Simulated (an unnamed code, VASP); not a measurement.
**BN in two plane-wave programs**

Wanted: the spread between two codes on one cell, functional and k mesh. The cell is taken from a series of runs on this material, whose earlier steps may have relaxed, scaled, displaced or heated it; both programs get it as it stands.

Program: the unnamed code. Level of theory: plane waves, with VASP 6.6.1 beside it; LDA. Results are calculated unless marked as measured.

## 1. Set-up

The structure is trigonal, space group R3m (No. 160). The conventional cell has a = 2.488 Å, b = 2.488 Å, c = 9.652 Å, α = 90.00°, β = 90.00°, γ = 120.00°. B has 3 N at 1.44 Å nearest. Nearest to N lie 3 B at 1.44 Å. Farther neighbours and most contacts between anions are not listed.

## 2. VASP: zone-centre phonons, LDA

Second derivatives magnify differences that forces hide, and they need a tight electronic threshold.

Lines of VASP's logs that name or quote its potential files are left out.

INCAR reads:

```
SYSTEM = BN
PREC = Accurate
ENCUT = 600
EDIFF = 1E-08
NELM = 120
ISMEAR = 0
SIGMA = 0.01
LREAL = .FALSE.
ALGO = Normal
GGA = CA
NBANDS = 10
LORBIT = 11
LWAVE = .FALSE.
LCHARG = .FALSE.
ISIF = 2
IBRION = 8
LEPSILON = .TRUE.
LASPH = .TRUE.
GGA_COMPAT = .FALSE.
EFERMI = MIDGAP
```

POSCAR reads:

```
BN
1.0
    1.2438495160      0.7181368531      3.2173107130
   -1.2438495160      0.7181368531      3.2173107130
    0.0000000000     -1.4362737057      3.2173107131
B N
1 1
Direct
    0.0002560226      0.0002560226      0.0002560226
    0.6673109774      0.6673109774      0.6673109774
```

KPOINTS reads:

```
Automatic mesh
0
Gamma
9 9 9
0 0 0
```

The projector-augmented-wave data sets are B and N (LDA family, release 64).

The run is started by

```console
> mpirun -np 1 vasp_std
```

The program printed:

```text
[banner, memory and clock lines left out]
running    1 mpi-ranks, on    1 nodes
 distrk:  each k-point on    1 cores,    1 groups
 distr:  one band on    1 cores,    1 groups

 POSCAR found type information on POSCAR B N
 POSCAR found :  2 types and       2 ions
 LDA part: xc-table for (Slater(with rela. corr.)+CA(PZ))
 , standard interpolation
 POSCAR, INCAR and KPOINTS ok, starting setup
 FFT: planning ... GRIDC
 FFT: planning ... GRID_SOFT
 FFT: planning ... GRID
 WAVECAR not read
 entering main loop
       N       E                     dE             d eps       ncg     rms          rms(c)
DAV:   1     0.146487892533E+02    0.14649E+02   -0.50716E+03  1716   0.840E+02
DAV:   2    -0.205433800739E+02   -0.35192E+02   -0.34065E+02  2048   0.165E+02
DAV:   3    -0.213202009429E+02   -0.77682E+00   -0.77560E+00  2064   0.234E+01
DAV:   4    -0.213221984518E+02   -0.19975E-02   -0.19974E-02  1930   0.141E+00
DAV:   5    -0.213222061170E+02   -0.76652E-05   -0.76652E-05  2008   0.743E-02    0.789E+00
DAV:   6    -0.195492684167E+02    0.17729E+01   -0.60630E+00  1832   0.145E+01    0.351E+00
DAV:   7    -0.193515010420E+02    0.19777E+00   -0.21649E-01  1946   0.358E+00    0.208E+00
DAV:   8    -0.192943342331E+02    0.57167E-01   -0.14555E-01  1912   0.245E+00    0.234E-01
DAV:   9    -0.192939190125E+02    0.41522E-03   -0.24145E-03  1848   0.444E-01    0.130E-01
DAV:  10    -0.192938966038E+02    0.22409E-04   -0.15742E-04  1946   0.122E-01    0.219E-02
DAV:  11    -0.192938990060E+02   -0.24022E-05   -0.55064E-06  1942   0.171E-02    0.133E-02
DAV:  12    -0.192938987786E+02    0.22740E-06   -0.18474E-06  1872   0.911E-03    0.427E-04
DAV:  13    -0.192938987835E+02   -0.48587E-08   -0.38320E-08  1912   0.195E-03
   1 F= -.19293899E+02 E0= -.19293899E+02  d E =0.000000E+00
 Linear response reoptimize wavefunctions to high precision
DAV:   1    -0.192938987838E+02   -0.32765E-09   -0.76695E-10  1914   0.243E-04
DAV:   2    -0.192938987838E+02   -0.22169E-10   -0.54035E-12   930   0.222E-05
 Linear response G [H, r] |phi>, progress :
  Direction:   1
       N       E                     dE             d eps       ncg     rms
RMM:   1    -0.299023205782E+02   -0.29902E+02    0.58543E+00  3734   0.452E+01
RMM:   2    -0.297678902803E+02    0.13443E+00   -0.82847E-01  2750   0.784E+00
RMM:   3    -0.297730123262E+02   -0.51220E-02   -0.39613E-03  2992   0.506E-01
RMM:   4    -0.297731421222E+02   -0.12980E-03   -0.12421E-05  3246   0.451E-02
RMM:   5    -0.297731461473E+02   -0.40250E-05    0.80010E-07  3137   0.492E-03
RMM:   6    -0.297731463203E+02   -0.17308E-06    0.41625E-08  2893   0.642E-04
RMM:   7    -0.297731463294E+02   -0.90262E-08   -0.28710E-08  2400   0.189E-04
 Linear response G [H, r] |phi>, progress :
  Direction:   2
       N       E                     dE             d eps       ncg     rms
RMM:   1    -0.295265213111E+02   -0.29527E+02    0.81672E+00  3803   0.460E+01
RMM:   2    -0.293813801694E+02    0.14514E+00   -0.81892E-01  2748   0.788E+00
RMM:   3    -0.293843605359E+02   -0.29804E-02   -0.40803E-03  2967   0.486E-01
RMM:   4    -0.293843736625E+02   -0.13127E-04   -0.43399E-05  3215   0.409E-02
RMM:   5    -0.293843728790E+02    0.78344E-06   -0.64201E-07  3124   0.427E-03
RMM:   6    -0.293843728666E+02    0.12431E-07   -0.16376E-08  2906   0.555E-04
RMM:   7    -0.293843728666E+02    0.27040E-10   -0.11585E-08  2438   0.175E-04
 Linear response G [H, r] |phi>, progress :
  Direction:   3
       N       E                     dE             d eps       ncg     rms
RMM:   1    -0.277328319825E+02   -0.27733E+02    0.52004E+01  3468   0.543E+01
RMM:   2    -0.293393287899E+02   -0.16065E+01   -0.53224E-01  2725   0.621E+00
RMM:   3    -0.293475548162E+02   -0.82260E-02   -0.83261E-03  2887   0.582E-01
RMM:   4    -0.293476879616E+02   -0.13315E-03   -0.11103E-04  3016   0.614E-02
RMM:   5    -0.293476902424E+02   -0.22808E-05   -0.25668E-06  2857   0.803E-03
RMM:   6    -0.293476902595E+02   -0.17127E-07   -0.27580E-07  2631   0.126E-03
RMM:   7    -0.293476902544E+02    0.51527E-08   -0.15136E-07  2383   0.287E-04
RMM:   8    -0.293476902532E+02    0.11927E-08   -0.13633E-07  2088   0.151E-04
RMM:   9    -0.293476902530E+02    0.17029E-09   -0.13291E-07  1770   0.133E-04
RMM:  10    -0.293476902530E+02    0.76739E-12   -0.12316E-07  1614   0.133E-04
RMM:  11    -0.293476902535E+02   -0.50925E-09   -0.85920E-08  1453   0.133E-04
 Linear response to external field (no local field effect), progress :
  Direction:   1
       N       E                     dE             d eps       ncg     rms          rms(c)
RMM:   1    -0.175494080747E+00   -0.17549E+00   -0.73632E-01  3784   0.194E+00
RMM:   2    -0.179349788065E+00   -0.38557E-02   -0.70597E-04  2764   0.166E-01
RMM:   3    -0.179352424824E+00   -0.26368E-05   -0.18880E-06  2822   0.833E-03
RMM:   4    -0.179352441384E+00   -0.16560E-07   -0.11884E-08  2779   0.614E-04
RMM:   5    -0.179352441527E+00   -0.14317E-09   -0.21658E-10  1992   0.559E-05
[...]
Direction:   2
       N       E                     dE             d eps       ncg     rms          rms(c)
RMM:   1    -0.207978294514E+00   -0.20798E+00   -0.93511E-01  3803   0.204E+00
RMM:   2    -0.213178624329E+00   -0.52003E-02   -0.97706E-04  2747   0.182E-01
RMM:   3    -0.213180918264E+00   -0.22939E-05   -0.22197E-06  2830   0.887E-03
[...]
dielectric tensor                  component  2 :    -0.005     4.969    -0.000
 Linear response to external field, progress :
  Direction:   3
       N       E                     dE             d eps       ncg     rms          rms(c)
RMM:   1    -0.102875962215E+00   -0.10288E+00   -0.25415E-01  3794   0.166E+00
RMM:   2    -0.104843975950E+00   -0.19680E-02   -0.81866E-04  2774   0.227E-01    0.469E-01
RMM:   3    -0.925989912903E-01    0.12245E-01   -0.67099E-03  2587   0.534E-01    0.238E-01
RMM:   4    -0.929916897277E-01   -0.39270E-03   -0.58845E-03  2633   0.492E-01    0.664E-02
RMM:   5    -0.943675950312E-01   -0.13759E-02   -0.89504E-05  2791   0.737E-02    0.807E-03
RMM:   6    -0.944936980242E-01   -0.12610E-03   -0.14079E-06  2835   0.841E-03    0.399E-03
RMM:   7    -0.945416194064E-01   -0.47921E-04   -0.15460E-07  2864   0.309E-03    0.394E-04
RMM:   8    -0.945426424363E-01   -0.10230E-05   -0.38031E-09  2818   0.393E-04    0.180E-04
RMM:   9    -0.945440946196E-01   -0.14522E-05   -0.18248E-10  2560   0.157E-04    0.990E-06
 change of polarisation eV/A/(eV/A) component  3 :    -0.020    -0.085     0.175
 dielectric tensor                  component  3 :    -0.213    -0.889     2.841
 Linear response DOF=           4
 Linear response progress:
  Degree of freedom:   1/  4
       N       E                     dE             d eps       ncg     rms          rms(c)
RMM:   1    -0.543867978793E-01   -0.54387E-01   -0.60035E-02 18168   0.161E+00
RMM:   2    -0.422326707555E-01    0.12154E-01   -0.90867E-04 11562   0.302E-01    0.222E-01
RMM:   3    -0.419246253195E-01    0.30805E-03   -0.37536E-04 11937   0.138E-01    0.121E-01
RMM:   4    -0.422549402020E-01   -0.33031E-03   -0.48885E-04 11699   0.140E-01    0.149E-02
RMM:   5    -0.422565341407E-01   -0.15939E-05   -0.15786E-05 12214   0.147E-02    0.143E-03
RMM:   6    -0.422542652131E-01    0.22689E-05   -0.12751E-06 12365   0.102E-03    0.640E-04
RMM:   7    -0.422509491870E-01    0.33160E-05    0.19671E-07 12097   0.651E-04    0.574E-05
RMM:   8    -0.422512034916E-01   -0.25430E-06    0.32457E-08 12888   0.778E-05    0.271E-05
RMM:   9    -0.422510822003E-01    0.12129E-06    0.73349E-08 13087   0.233E-05    0.285E-06
RMM:  10    -0.422510944381E-01   -0.12238E-07    0.82034E-09 11899   0.598E-06    0.975E-07
RMM:  11    -0.422510908664E-01    0.35716E-08   -0.53758E-09  8708   0.400E-06    0.119E-07
 first order change of Fermi-energy  -0.98883E-04
 force on displaced ion       1 direction 1 : -43.136  -0.011   0.000
 Born effective charge ion    1 direction 1 :   2.688  -0.002  -0.000
 Linear response progress:
  Degree of freedom:   2/  4
       N       E                     dE             d eps       ncg     rms          rms(c)
RMM:   1    -0.379354222120E-01   -0.37935E-01    0.38654E-02  3776   0.133E+00
RMM:   2    -0.382728833701E-01   -0.33746E-03   -0.36295E-04  2677   0.158E-01    0.146E-01
RMM:   3    -0.380607286013E-01    0.21215E-03   -0.49264E-05  2570   0.514E-02    0.852E-02
RMM:   4    -0.380242779255E-01    0.36451E-04   -0.47199E-05  2650   0.490E-02    0.114E-02
RMM:   5    -0.379411857706E-01    0.83092E-04   -0.27789E-06  2756   0.107E-02    0.135E-03
RMM:   6    -0.379335254028E-01    0.76604E-05   -0.18676E-08  2826   0.105E-03    0.607E-04
RMM:   7    -0.379296443637E-01    0.38810E-05   -0.89818E-09  2856   0.690E-04    0.105E-04
RMM:   8    -0.379294114035E-01    0.23296E-06   -0.25025E-10  2803   0.886E-05    0.388E-05
RMM:   9    -0.379295671974E-01   -0.15579E-06   -0.12106E-10  2819   0.371E-05    0.230E-06
RMM:  10    -0.379295630302E-01    0.41671E-08   -0.85871E-11  2715   0.637E-06    0.102E-06
 first order change of Fermi-energy  -0.73018E+00
 force on displaced ion       1 direction 3 :   0.000  -0.000 -12.855
 Born effective charge ion    1 direction 3 :   0.000   0.000   0.764
 Linear response progress:
  Degree of freedom:   3/  4
       N       E                     dE             d eps       ncg     rms          rms(c)
RMM:   1    -0.239003440552E+00   -0.23900E+00    0.12197E-01 14454   0.351E+00
RMM:   2    -0.229865572507E+00    0.91379E-02   -0.25747E-03 11596   0.484E-01    0.283E-01
RMM:   3    -0.230698509301E+00   -0.83294E-03   -0.77396E-04 10876   0.217E-01    0.151E-01
RMM:   4    -0.233045607905E+00   -0.23471E-02   -0.75175E-04 10834   0.207E-01    0.259E-02
RMM:   5    -0.233099048223E+00   -0.53440E-04   -0.16333E-05 12365   0.305E-02    0.156E-03
RMM:   6    -0.233111842962E+00   -0.12795E-04   -0.22974E-07 12219   0.214E-03    0.777E-04
RMM:   7    -0.233110226846E+00    0.16161E-05    0.60422E-08 12672   0.605E-04    0.514E-05
RMM:   8    -0.233110808917E+00   -0.58207E-06   -0.21868E-08 12872   0.769E-05    0.320E-05
RMM:   9    -0.233110704391E+00    0.10453E-06   -0.36694E-08 13133   0.333E-05    0.282E-06
RMM:  10    -0.233110701406E+00    0.29848E-08   -0.18400E-08 12153   0.995E-06    0.785E-07
 first order change of Fermi-energy   0.12043E-03
 force on displaced ion       2 direction 1 : -43.136  -0.025   0.000
 Born effective charge ion    2 direction 1 :  -2.688   0.004   0.000
 Linear response progress:
  Degree of freedom:   4/  4
       N       E                     dE             d eps       ncg     rms          rms(c)
RMM:   1    -0.239941511361E+00   -0.23994E+00    0.15021E-01  3121   0.312E+00
RMM:   2    -0.240510801692E+00   -0.56929E-03   -0.79007E-04  2653   0.255E-01    0.195E-01
RMM:   3    -0.240963598666E+00   -0.45280E-03   -0.84358E-04  2586   0.194E-01    0.884E-02
RMM:   4    -0.242186301319E+00   -0.12227E-02   -0.50211E-04  2592   0.150E-01    0.116E-02
RMM:   5    -0.242162888081E+00    0.23413E-04   -0.47360E-06  2838   0.174E-02    0.146E-03
RMM:   6    -0.242177461064E+00   -0.14573E-04   -0.50191E-08  2696   0.169E-03    0.347E-04
RMM:   7    -0.242178602721E+00   -0.11417E-05   -0.23567E-09  2858   0.373E-04    0.451E-05
RMM:   8    -0.242179015473E+00   -0.41275E-06   -0.26082E-10  2693   0.528E-05    0.240E-05
RMM:   9    -0.242178888087E+00    0.12739E-06   -0.19388E-10  2712   0.267E-05    0.159E-06
RMM:  10    -0.242178905866E+00   -0.17778E-07   -0.16221E-10  2618   0.739E-06    0.782E-07
RMM:  11    -0.242178904923E+00    0.94279E-09   -0.13322E-10  1918   0.552E-06    0.591E-08
 first order change of Fermi-energy   0.73177E+00
 force on displaced ion       2 direction 3 :   0.000  -0.000 -12.860
 Born effective charge ion    2 direction 3 :   0.000  -0.000  -0.764
 Born effective charges drift removed
 Linear response finished
```

Parts of OUTCAR (step 2):

```text
ion  position               nearest neighbor table
   1  0.000  0.000  0.000-   2 1.44   2 1.44   2 1.44
   2  0.667  0.667  0.667-   1 1.44   1 1.44   1 1.44

  LATTYP: Found a trigonal (rhomboedric) cell.
 ALAT       =     3.5233464749
 COS(alpha) =     0.7507386322

 Subroutine GETGRP returns: Found  6 space group operations
 (whereof  6 operations were pure point group operations)

The static configuration has the point symmetry C_3v.

 Found     85 irreducible k-points:

   k-points           NKPTS =     85   k-points in BZ     NKDIM =     85   number of bands    NBANDS=     10

   dimension x,y,z NGX =    28 NGY =   28 NGZ =   28
   dimension x,y,z NGXF=    56 NGYF=   56 NGZF=   56

   ENCUT  =  600.0 eV  44.10 Ry    6.64 a.u.   7.04  7.04  7.04*2*pi/ulx,y,z

   NELECT =       8.0000    total number of electrons

 k-points in reciprocal lattice and weights: Automatic mesh
   0.00000000  0.00000000  0.00000000       0.001
   0.11111111  0.00000000  0.00000000       0.008
   0.22222222  0.00000000  0.00000000       0.008
   0.33333333 -0.00000000  0.00000000       0.008
   0.44444444  0.00000000  0.00000000       0.008
   0.11111111  0.11111111 -0.00000000       0.008
   0.22222222  0.11111111  0.00000000       0.016
   0.33333333  0.11111111 -0.00000000       0.016
   0.44444444  0.11111111  0.00000000       0.016
[...]
0.44444444  0.44444444  0.44444444       0.003
  -0.44444444  0.44444444  0.44444444       0.008

 average (electrostatic) potential at core
       1 -33.7810       2 -64.3961

  Total        0.1061509      0.1061509     -0.0178061      0.0000000     -0.0000000      0.0000000
  in kB        9.8631357      9.8631357     -1.6544749      0.0000000     -0.0000000      0.0000000
  external PRESSURE =       6.0239322 kB  Pullay stress =       0.0000000 kB

  energy-cutoff  :      600.00
  volume of cell :       17.24
      direct lattice vectors                 reciprocal lattice vectors
     1.243849516  0.718136853  3.217310713     0.401977887  0.232082041  0.103606199
    -1.243849516  0.718136853  3.217310713    -0.401977887  0.232082041  0.103606199
     0.000000000 -1.436273706  3.217310713     0.000000000 -0.464164082  0.103606199

 POSITION                                       TOTAL-FORCE (eV/Angst)
 -----------------------------------------------------------------------------------
      0.00000      0.00000      0.00247         0.000000     -0.000000     -0.000641
      0.00000      0.00000      6.44084         0.000000      0.000000      0.000641
 -----------------------------------------------------------------------------------
    total drift:                                0.000000     -0.000000     -0.000028

 MACROSCOPIC STATIC DIELECTRIC TENSOR (including local field effects in DFT)
 ------------------------------------------------------
           4.968719     0.000000    -0.000000
           0.000000     4.968719    -0.000000
           0.000000    -0.000000     2.840954
 ------------------------------------------------------

 PIEZOELECTRIC TENSOR (including local field effects)  for field in x, y, z        (C/m^2)
          XX          YY          ZZ          XY          YZ          ZX
  --------------------------------------------------------------------------------
  x     0.00000     0.00000     0.00000    -1.16622     0.00000    -0.02261
  y    -1.16622     1.16622     0.00000     0.00000    -0.02261     0.00000
  z    -0.04549    -0.04549     0.12529     0.00000     0.00000     0.00000

 BORN EFFECTIVE CHARGES (including local field effects) (in |e|, cummulative output)
 ---------------------------------------------------------------------------------
 ion    1
    1     2.68806     0.00000     0.00000
    2     0.00000     2.68806    -0.00000
    3     0.00000    -0.00000     0.76395
 ion    2
    1    -2.68806     0.00000     0.00000
    2     0.00000    -2.68806     0.00000
    3     0.00000     0.00000    -0.76395

 Eigenvectors and eigenvalues of the dynamical matrix
 ----------------------------------------------------

   1 f  =   41.566261 THz   261.168518 2PiTHz 1386.501213 cm-1   171.904164 meV
             X         Y         Z           dx          dy          dz
      0.000000  0.000000  0.002471    -0.000002   -0.751218    0.000000
      0.000000  0.000000  6.440840     0.000001    0.660054   -0.000000

   2 f  =   41.566261 THz   261.168518 2PiTHz 1386.501213 cm-1   171.904164 meV
             X         Y         Z           dx          dy          dz
      0.000000  0.000000  0.002471     0.751218   -0.000002    0.000000
      0.000000  0.000000  6.440840    -0.660054    0.000001   -0.000000

   3 f  =   22.695625 THz   142.600816 2PiTHz  757.044555 cm-1    93.861520 meV
             X         Y         Z           dx          dy          dz
      0.000000  0.000000  0.002471     0.000000    0.000000    0.751132
      0.000000  0.000000  6.440840     0.000000   -0.000000   -0.660152

   4 f/i=    0.001879 THz     0.011805 2PiTHz    0.062671 cm-1     0.007770 meV
             X         Y         Z           dx          dy          dz
      0.000000  0.000000  0.002471    -0.349892   -0.559685    0.000000
      0.000000  0.000000  6.440840    -0.398217   -0.636986    0.000000

   5 f/i=    0.001879 THz     0.011805 2PiTHz    0.062671 cm-1     0.007770 meV
             X         Y         Z           dx          dy          dz
      0.000000  0.000000  0.002471    -0.559685    0.349892   -0.000000
      0.000000  0.000000  6.440840    -0.636986    0.398217   -0.000000

   6 f/i=    0.001936 THz     0.012165 2PiTHz    0.064584 cm-1     0.008007 meV
             X         Y         Z           dx          dy          dz
      0.000000  0.000000  0.002471    -0.000000    0.000000    0.660152
      0.000000  0.000000  6.440840    -0.000000    0.000000    0.751132

 MACROSCOPIC STATIC DIELECTRIC TENSOR IONIC CONTRIBUTION
 ------------------------------------------------------
           1.758268    -0.000000     0.000000
          -0.000000     1.758268    -0.000000
           0.000000    -0.000000     0.476338
 ------------------------------------------------------

 ELASTIC MODULI CONTR FROM IONIC RELAXATION (kBar)
 Direction    XX          YY          ZZ          XY          YZ          ZX
 --------------------------------------------------------------------------------
 XX        -400.9553    400.7200      0.5486      0.0000      0.6066      0.0000
 YY         400.7200   -400.9553      0.5486     -0.0000     -0.6066     -0.0000
 ZZ           0.5486      0.5486     -2.5580     -0.0000     -0.0000     -0.0000
 XY           0.0000     -0.0000     -0.0000   -400.8376     -0.0000     -1.5670
 YZ           0.6066     -0.6066     -0.0000     -0.0000     -0.0009     -0.0000
 ZX           0.0000     -0.0000     -0.0000     -1.5670     -0.0000     -0.0061
 --------------------------------------------------------------------------------

 PIEZOELECTRIC TENSOR IONIC CONTR  for field in x, y, z        (C/m^2)
          XX          YY          ZZ          XY          YZ          ZX
  --------------------------------------------------------------------------------
  x    -0.00000     0.00000     0.00000     0.78995     0.00000     0.00309
  y     0.78995    -0.78995     0.00000    -0.00000    -0.00120    -0.00000
  z    -0.00704    -0.00704     0.03285     0.00000     0.00000    -0.00000
```

(Part 1 of 2 ends here.)

[Lines on the potential files, build, host, timing and source positions are cut from VASP's logs without a mark.]

[Logs are printed without paths, hosts, clocks, repeated set-up lines and the standing remarks that a program may print on its own settings, such as how far it seeks lower states.]

[Hosts, paths, dates, database ids (printed as entryN), source tags and the programs' standing remarks are cut or masked in the printed files.]

[VASP runs that did not converge can be left out without a line of their own.]
